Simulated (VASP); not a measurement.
# BN: convergence, rigid-band doping

BN, P6_3/mmc (no. 194), 4 atoms in the cell. PBEsol, rigid bands at a fixed Fermi level; PAW potentials N, B (PBE set). VASP 6.6.1.

Wanted: carrier densities within 10 %.

Carrier densities: for Fermi levels at -0.1, 0 and 0.05 eV from the valence top, then at -0.05, 0 and 0.1 eV from the conduction bottom; negative numbers are holes.

POSCAR:
```
BN
1.0
    2.4982400000      0.0000000000      0.0000000000
   -1.2491200000      2.1635393048      0.0000000000
    0.0000000000      0.0000000000      6.6357000000
N B
2 2
Direct
    0.6666666667      0.3333333333      0.2500000000
    0.3333333333      0.6666666667      0.7500000000
    0.6666666667      0.3333333333      0.7500000000
    0.3333333333      0.6666666667      0.2500000000
```

The series start from k mesh: 30 × 30 × 10; Cutoff ENCUT (eV): 400. Each series keeps the choices made before it, and each single choice may use up half of a tolerance.

## k mesh

| k mesh | Carrier densities, largest deviation | Time (s) |
|---|---|---|
| 10 × 10 × 4 | 126 % | 9.9 |
| 19 × 19 × 6 | 84 % | 14 |
| 30 × 30 × 10 | 2.9 % | 32 |
| 42 × 42 × 14 (reference) | 0 % | 55 |

## Cutoff ENCUT (eV)

| Cutoff ENCUT (eV) | Carrier densities, largest deviation | Time (s) |
|---|---|---|
| 300 | 19 % | 21 |
| 400 | 0.72 % | 32 |
| 500 | 0.13 % | 41 |
| 700 (reference) | 0 % | 67 |

## Question

The rows run from the loosest to the tightest. For each series: choose the loosest value from which every tighter one stays within half of the tolerance.

## Answer

- k mesh: 30 × 30 × 10
- Cutoff ENCUT (eV): 400

## All choices together

| Input | Carrier densities, largest deviation | Time (s) |
|---|---|---|
| the mesh of a ground-state run (naive) | 126 % | 9.8 |
| chosen settings | 2.1 % | 32 |
| reference settings throughout | 0 % | 123 |

The tolerance is met.

Values of the reference run: Carrier densities: -2.37e21, -7.12e20, -2.81e20, 5.8e19, 1.54e20, 6.66e20 cm^-3.

## The input

INCAR.step1:
```
SYSTEM = BN
PREC = Accurate ; ENCUT = 400
EDIFF = 1E-6 ; ISMEAR = 0
SIGMA = 0.02 ; LASPH = .True.
LREAL = .False. ; ALGO = Normal
NELM = 120 ; LWAVE = .False.
LCHARG = .True. ; NBANDS = 16
KPAR = 4 ; GGA = PS
```

INCAR.step2, as INCAR.step1 but for:
```
- LWAVE = .False.
- LCHARG = .True.
+ LCHARG = .False.
+ ISTART = 0
+ LWAVE = .True.
+ ICHARG = 11
```

INCAR.step3:
```
SYSTEM = BN
PREC = Accurate ; ENCUT = 400
EDIFF = 1E-6 ; ISMEAR = -1
SIGMA = 0.04309 ; LASPH = .True.
LREAL = .False. ; ALGO = None
NELM = 1 ; LCHARG = .False.
NBANDS = 16 ; GGA = PS
ISTART = 1 ; LWAVE = .False.
ICHARG = 11 ; KPAR = 4
EFERMI = 2.174
```

INCAR.step4, as INCAR.step3 but for:
```
- EFERMI = 2.174
+ EFERMI = 2.274
```

INCAR.step5 to INCAR.step8 change the same tags: EFERMI = 2.324, 6.3555, 6.4055, 6.5055.

KPOINTS.step1:
```
k-points
0
Gamma
  10 10 4
```

KPOINTS.step2:
```
Automatic mesh
0
Gamma
  30 30 10
  0 0 0
```

Commands (each step's output is kept before the next begins):
```
cat potpaw_PBE.64/N/POTCAR potpaw_PBE.64/B/POTCAR > POTCAR
cp INCAR.step1 INCAR
cp KPOINTS.step1 KPOINTS
mpirun -np 4 vasp_std > vasp.out
cp INCAR.step2 INCAR
cp KPOINTS.step2 KPOINTS
mpirun -np 4 vasp_std > vasp.out
cp INCAR.step3 INCAR
mpirun -np 4 vasp_std > vasp.out
cp INCAR.step4 INCAR
mpirun -np 4 vasp_std > vasp.out
cp INCAR.step5 INCAR
mpirun -np 4 vasp_std > vasp.out
cp INCAR.step6 INCAR
mpirun -np 4 vasp_std > vasp.out
cp INCAR.step7 INCAR
mpirun -np 4 vasp_std > vasp.out
cp INCAR.step8 INCAR
mpirun -np 4 vasp_std > vasp.out
```

The chosen input took VASP 6.6.1 32 s on 4 cores (Intel Xeon 6975P-C (Granite Rapids)), a shared host.

## An input that fails: Fermi levels taken from another run whose energies lie 1 eV higher

It runs to its end, but against the starting run it is off by 39432 % in the carrier densities.

Changed tags against the starting input:
```
(step 3)
- EFERMI = 2.174
+ EFERMI = 3.174
(step 4)
- EFERMI = 2.274
+ EFERMI = 3.274
(step 5)
- EFERMI = 2.324
+ EFERMI = 3.324
(step 6)
- EFERMI = 6.3555
+ EFERMI = 7.3555
(step 7)
- EFERMI = 6.4055
+ EFERMI = 7.4055
(step 8)
- EFERMI = 6.5055
+ EFERMI = 7.5055
```
